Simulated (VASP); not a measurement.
# Li2Ca (base) (Fd-3m) in VASP: a series of runs

The runs below take Li2Ca (base) through single point, relaxation of cell and atoms, with PBEsol.

Program: VASP 6.6.1. These are calculated values, not measurements. Logs are shortened: lines on timing, memory, paths and dates and some standing lists are left out, and cuts for length are marked.

## (1) The cell of the first run

Symmetry: Fd-3m, No. 227, cubic system. The conventional cell has a = 8.675 Å, b = 8.675 Å, c = 8.675 Å, α = 90.00°, β = 90.00°, γ = 90.00°. Li (site symmetry -3m) has 6 Li at 3.07 Å and 6 Ca at 3.60 Å within 4.0 Å. Within 4.7 Å of Ca (site symmetry -43m) lie 12 Li at 3.60 Å and 4 Ca at 3.76 Å.

## (2) Single point, PBEsol

INCAR reads:

```
SYSTEM = Li2Ca
PREC     = Accurate       ! precision mode
ENCUT    = 520            ! plane-wave cutoff, eV
EDIFF    = 1E-6           ! SCF threshold, eV
ISMEAR   = 0              ! smearing method
SIGMA    = 0.1            ! smearing width, eV
LREAL    = .FALSE.        ! projectors in reciprocal space
LASPH    = .TRUE.         ! aspherical terms in the spheres
NELM     = 100            ! most SCF steps
ALGO     = Normal         ! electronic algorithm
ISIF     = 2              ! what is computed and relaxed
LWAVE    = .FALSE.        ! write WAVECAR
LCHARG   = .TRUE.         ! write CHGCAR
GGA      = PS             ! functional
LELF     = .TRUE.         ! ELF
LVHAR    = .TRUE.       
NBANDS   = 25             ! bands
```

KPOINTS reads:

```
regular mesh
0
G
  8 8 8
  0 0 0
```

POSCAR reads:

```
Li2Ca
1.0
    0.0000000000      4.3373767830      4.3373767830
    4.3373767830      0.0000000000      4.3373767830
    4.3373767830      4.3373767830      0.0000000000
Li Ca
4 2
Direct
    0.6250000000      0.6250000000      0.6250000000
    0.1250000000      0.6250000000      0.6250000000
    0.6250000000      0.6250000000      0.1250000000
    0.6250000000      0.1250000000      0.6250000000
    0.0000000000      0.0000000000      0.0000000000
    0.2500000000      0.2500000000      0.2500000000
```

Potentials or basis: VASP PAW PBE potentials, release 64 (Li_sv, Ca_sv).

Command:

```
cat potpaw_PBE.64/Li_sv/POTCAR potpaw_PBE.64/Ca_sv/POTCAR > POTCAR
mpirun -np 1 vasp_std > vasp.out
```

OUTCAR:

```text
SYSTEM = Li2Ca
   PREC = Accurate
   ENCUT = 520
   EDIFF = 1E-6
   ISMEAR = 0
   LREAL = .FALSE.
   LASPH = .TRUE.
   NELM = 100
   ISIF = 2
   GGA = PS

 ion  position               nearest neighbor table
   1  0.625  0.625  0.625-
   2  0.125  0.625  0.625-
   3  0.625  0.625  0.125-
   4  0.625  0.125  0.625-
   5  0.000  0.000  0.000-
   6  0.250  0.250  0.250-

  LATTYP: Found a face centered cubic cell.
 ALAT       =     8.6747535660

  Lattice vectors:

 A1 = (   0.0000000000,   4.3373767830,   4.3373767830)
 A2 = (   4.3373767830,   0.0000000000,   4.3373767830)
 A3 = (   4.3373767830,   4.3373767830,   0.0000000000)

Analysis of symmetry for initial positions (statically):
=====================================================================
 Subroutine PRICEL returns:
 Original cell was already a primitive cell.

 Routine SETGRP: Setting up the symmetry group for a
 face centered cubic supercell.

 Subroutine GETGRP returns: Found 48 space group operations
 (whereof 24 operations were pure point group operations)
 out of a pool of 48 trial point group operations.

The static configuration has the point symmetry T_d .
 The point group associated with its full space group is O_h .

Analysis of symmetry for dynamics (positions and initial velocities):
=====================================================================
 Subroutine PRICEL returns:
 Original cell was already a primitive cell.

 Routine SETGRP: Setting up the symmetry group for a
 face centered cubic supercell.

 Subroutine GETGRP returns: Found 48 space group operations
 (whereof 24 operations were pure point group operations)
 out of a pool of 48 trial point group operations.

The dynamic configuration has the point symmetry T_d .
 The point group associated with its full space group is O_h .

 Subroutine INISYM returns: Found 48 space group operations
 (whereof 24 operations are pure point group operations),
 and found     1 'primitive' translations

----------------------------------------------------------------------------------------

                                     Primitive cell

[... 90 lines left out ...]
   ISTART =      0    job   : 0-new  1-cont  2-samecut
   ICHARG =      2    charge: 1-file 2-atom 10-const
   ISPIN  =      1    spin polarized calculation?
   LNONCOLLINEAR =      F non collinear calculations
   LSORBIT =      F    spin-orbit coupling
   LASPH  =      T    aspherical Exc in radial PAW
   ENCUT  =  520.0 eV  38.22 Ry    6.18 a.u.  11.41 11.41 11.41*2*pi/ulx,y,z
   NELM   =    100;   NELMIN=  2; NELMDL= -5     # of ELM steps
   EDIFF  = 0.1E-05   stopping-criterion for ELM
   LREAL  =      F    real-space projection
   EDIFFG = 0.1E-04   stopping-criterion for IOM
   NSW    =      0    number of steps for IOM
   IBRION =     -1    ionic relax: 0-MD 1-quasi-New 2-CG
   NFREE  =      0    steps in history (QN), initial steepest desc. (CG)
   ISIF   =      2    stress and relaxation
   ISYM   =      2    0-nonsym 1-usesym 2-fastsym
   POTIM  = 0.5000    time-step for ionic-motion
   TEBEG  =    0.0;   TEEND  =   0.0 temperature during run
   PSTRESS=    0.0 pullay stress
   NELECT =      32.0000    total number of electrons
   NUPDOWN=      -1.0000    fix difference up-down
   EMIN   =  10.00;   EMAX   =-10.00  energy-range for DOS
   EFERMI =   0.00;   METHOD = LEGACY
   ISMEAR =     0;   SIGMA  =   0.10  broadening in eV -4-tet -1-fermi 0-gaus
   EFERMI_NEDOS =   21; number of points for ismear=-14 and -15
   IALGO  =     38    algorithm
   IMIX   =      4    mixing-type and parameters
     AMIX     =   0.40;   BMIX     =  1.00
     AMIX_MAG =   1.60;   BMIX_MAG =  1.00
  volume/ion in A,a.u.               =      27.20       183.55
  Fermi-wavevector in a.u.,A,eV,Ry     =   0.951089  1.797297 12.307417  0.904570
  Thomas-Fermi vector in A             =   2.079526
   LORBIT       =      0    0 simple, 1 ext, 2 COOP (PROOUT), +10 PAW based schemes
   GGA     = PS    functional components
   LHFCALC =     F    Hartree Fock is set to
   AEXX    =    0.0000 exact exchange contribution
   IVDW    =     0    specifies the selected vdW correction
   LEPSILON=     F    determine dielectric tensor
   LRPA    =     F    only Hartree local field effects (RPA)
 non-spin polarized calculation
 Gauss-broadening in eV      SIGMA  =   0.10
  energy-cutoff  :      520.00
  volume of cell :      163.20
 maximum number of plane-waves:      4477
 NGX is ok and might be reduce to    48
   NGX = 23   NGY = 23   NGZ = 23

 number of electron      31.9999987 magnetization

 Free energy of the ion-electron system (eV)
  ---------------------------------------------------
  ext. energy  EPLUGINS =         0.00000000
  ---------------------------------------------------
  free energy    TOTEN  =       -12.24392822 eV

  energy without entropy =      -12.22216621  energy(sigma->0) =      -12.23304721

 E-fermi :   1.3693     XC(G=0):  -7.4637

 val. band max:        1.3560233397   @ k =   0.5000   0.1250   0.0000
 cond. band min:       1.3862071781   @ k =   0.3750   0.1250   0.0000
 fundamental gap:      0.0301838384
 Fermi energy:         1.3692619604

 k-point     1 :       0.0000    0.0000    0.0000
  band No.  band energies     occupation
      1     -44.4690      2.00000
      2     -44.4567      2.00000
      3     -44.4567      2.00000
      4     -44.4567      2.00000
      5     -40.5261      2.00000
      6     -40.5105      2.00000
[... 661 lines left out ...]
     24       4.1119      0.00000
     25       4.7207      0.00000

 [... further k-points ...]
[... 5 lines left out ...]
  --------------------------------------------------------------------------------------
  -------------------------------------------------------------------------------------
  Total       -0.0432023     -0.0432023     -0.0432023      0.0000000      0.0000000      0.0000000
  in kB       -0.4241368     -0.4241368     -0.4241368      0.0000000      0.0000000      0.0000000
  external PRESSURE =      -0.4241368 kB  Pullay stress =       0.0000000 kB

 VOLUME and BASIS-vectors are now :
 -----------------------------------------------------------------------------
  energy-cutoff  :      520.00
  volume of cell :      163.20
      direct lattice vectors                 reciprocal lattice vectors
     0.000000000  4.337376783  4.337376783    -0.115277050  0.115277050  0.115277050
     4.337376783  0.000000000  4.337376783     0.115277050 -0.115277050  0.115277050
     4.337376783  4.337376783  0.000000000     0.115277050  0.115277050 -0.115277050

 POSITION                                       TOTAL-FORCE (eV/Angst)
 -----------------------------------------------------------------------------------
      5.42172      5.42172      5.42172         0.000000     -0.000000      0.000000
      5.42172      3.25303      3.25303         0.000000     -0.000000      0.000000
      3.25303      3.25303      5.42172         0.000000     -0.000000      0.000000
      3.25303      5.42172      3.25303         0.000000     -0.000000      0.000000
      0.00000      0.00000      0.00000        -0.000000     -0.000000     -0.000000
      2.16869      2.16869      2.16869         0.000000      0.000000      0.000000
 -----------------------------------------------------------------------------------
    total drift:                               -0.000000      0.000000      0.000000

  FREE ENERGIE OF THE ION-ELECTRON SYSTEM (eV)
  ---------------------------------------------------
  free  energy   TOTEN  =       -12.2439282174 eV

  energy  without entropy=      -12.2221662110  energy(sigma->0) =      -12.23304721
```

OSZICAR:

```text
N       E                     dE             d eps       ncg     rms          rms(c)
DAV:   1     0.254637301538E+03    0.25464E+03   -0.14355E+04  1450   0.123E+03
DAV:   2     0.152479595022E+02   -0.23939E+03   -0.23180E+03  1538   0.354E+02
DAV:   3    -0.847418474844E+01   -0.23722E+02   -0.23171E+02  2766   0.693E+01
DAV:   4    -0.119885443872E+02   -0.35144E+01   -0.34952E+01  2332   0.328E+01
DAV:   5    -0.124032940566E+02   -0.41475E+00   -0.41466E+00  2628   0.813E+00    0.387E+00
DAV:   6    -0.122859588967E+02    0.11734E+00   -0.15251E-01  2016   0.218E+00    0.217E+00
DAV:   7    -0.122434992442E+02    0.42460E-01   -0.16143E-01  2123   0.167E+00    0.152E-01
DAV:   8    -0.122439239903E+02   -0.42475E-03   -0.19217E-02  2328   0.647E-01    0.747E-02
DAV:   9    -0.122438914641E+02    0.32526E-04   -0.55312E-04  2260   0.121E-01    0.436E-02
DAV:  10    -0.122439282348E+02   -0.36771E-04   -0.12286E-04  2144   0.639E-02    0.486E-03
DAV:  11    -0.122439282174E+02    0.17322E-07   -0.74271E-06  2036   0.135E-02
   1 F= -.12243928E+02 E0= -.12233047E+02  d E =-.217620E-01
```

It took 68 s on 1 thread of AMD EPYC 9R45 (Zen 5), shared host; peak memory 0.33 GiB.

What came out:

```yaml
Free_energy: -12.2439 eV
Band_gap_on_the_k_mesh: zero (band 16 reaches 1.68 eV, above the bottom of band 17 at 1.06 eV)
```

Levels at points of the mesh, in eV from the Fermi level:
```csv
k point,band 14,band 15,band 16,band 17,band 18,band 19
"(0.00, 0.00, 0.00)",0.17,0.17,0.17,0.47,0.47,0.48
"(0.50, 0.00, 0.00)",-2.29,0.11,0.11,0.35,0.47,0.47
"(0.50, 0.50, 0.00)",-2.08,-0.79,-0.79,-0.30,-0.30,1.66
```

Caveat: the cutoff is under 1.25 times the usual one of these potentials, so pressure, stress and relaxed cells hold a basis-set (Pulay) error; the PAW data sets were made with another functional, which shifts forces and pressure a little.

## (3) Relaxation of cell and atoms, PBEsol

This run uses another cell than the first one, of 28.94 Å³/atom, 1.064 times its volume.

INCAR reads:

```
  PREC = Accurate
  ENCUT = 600
  EDIFF = 1E-6
  ISMEAR = 0
  SIGMA = 0.1
  LREAL = F
  LASPH = T
  NELM = 100
  ALGO = Normal
  ISIF = 3
  LWAVE = F
  LCHARG = F
  GGA = PS
  IBRION = 2
  NSW = 100
  EDIFFG = -0.002
```

KPOINTS reads:

```
regular mesh
0
Gamma
  8 8 8
```

Changes to POSCAR since step 2:

```diff
@@ -2,5 +2,5 @@
 1.0
-    0.0000000000      4.3373767830      4.3373767830
-    4.3373767830      0.0000000000      4.3373767830
-    4.3373767830      4.3373767830      0.0000000000
+    0.0000000000      4.4280000000      4.4280000000
+    4.4280000000      0.0000000000      4.4280000000
+    4.4280000000      4.4280000000      0.0000000000
 Li Ca
```

Potentials or basis: VASP PAW PBE potentials, release 64 (Li_sv, Ca_sv).

Command:

```
cat potpaw_PBE.64/Li_sv/POTCAR potpaw_PBE.64/Ca_sv/POTCAR > POTCAR
mpirun -np 1 vasp_std > vasp.out
```

Wall time 3.4 min (1 thread of AMD EPYC 9R45 (Zen 5), shared host); peak memory 0.4 GiB.

The run converged. Its results:

```
Free energy                            : -12.2525 eV
Relaxed volume                         : 27.09 Å³/atom
Relaxed cell                           : a = 6.126 Å, b = 6.126 Å, c = 6.126 Å, α = 60.00°, β = 60.00°, γ = 60.00°
Space group after relaxing (to 0.05 Å) : Fd-3m (No. 227)
Energy gained by relaxing              : 5.8 meV/atom
Ionic steps                            : 4
Pressure after relaxing                : 0.0 GPa
Band gap on the k mesh                 : zero (band 16 reaches 1.69 eV, above the bottom of band 17 at 1.08 eV)
```

Step by step:
```
step  energy change (eV)  largest force (eV/Å)  pressure (GPa)  volume (Å³)
   1              0.0000                0.0000           -0.96       173.64
   2             -0.0214                0.0000           -0.62       169.30
   3             -0.0347                0.0000           -0.02       162.77
   4             -0.0347                0.0000            0.00       162.56
```

Final structure:
```
Li Ca
1.0
     0.00000    4.33171    4.33171
     4.33171    0.00000    4.33171
     4.33171    4.33171    0.00000
Li Ca
4 2
Direct
  0.62500 0.62500 0.62500
  0.12500 0.62500 0.62500
  0.62500 0.62500 0.12500
  0.62500 0.12500 0.62500
  0.00000 0.00000 0.00000
  0.25000 0.25000 0.25000
```

Levels at points of the mesh, in eV from the Fermi level:
```tsv
k point	band 12	band 13	band 14	band 15	band 16	band 17	band 18	band 19	band 20
(0.00, 0.00, 0.00)	-22.92	-3.89	0.17	0.17	0.17	0.47	0.47	0.48	0.87
(0.50, 0.00, 0.00)	-22.91	-2.73	-2.29	0.11	0.11	0.35	0.48	0.48	0.90
(0.50, 0.50, 0.00)	-22.91	-2.08	-2.08	-0.80	-0.80	-0.30	-0.30	1.67	1.67
```

Caveat: the cutoff is under 1.25 times the usual one of these potentials, so pressure, stress and relaxed cells hold a basis-set (Pulay) error; the PAW data sets were made with another functional, which shifts forces and pressure a little.

(Part 1 of 2 ends here.)
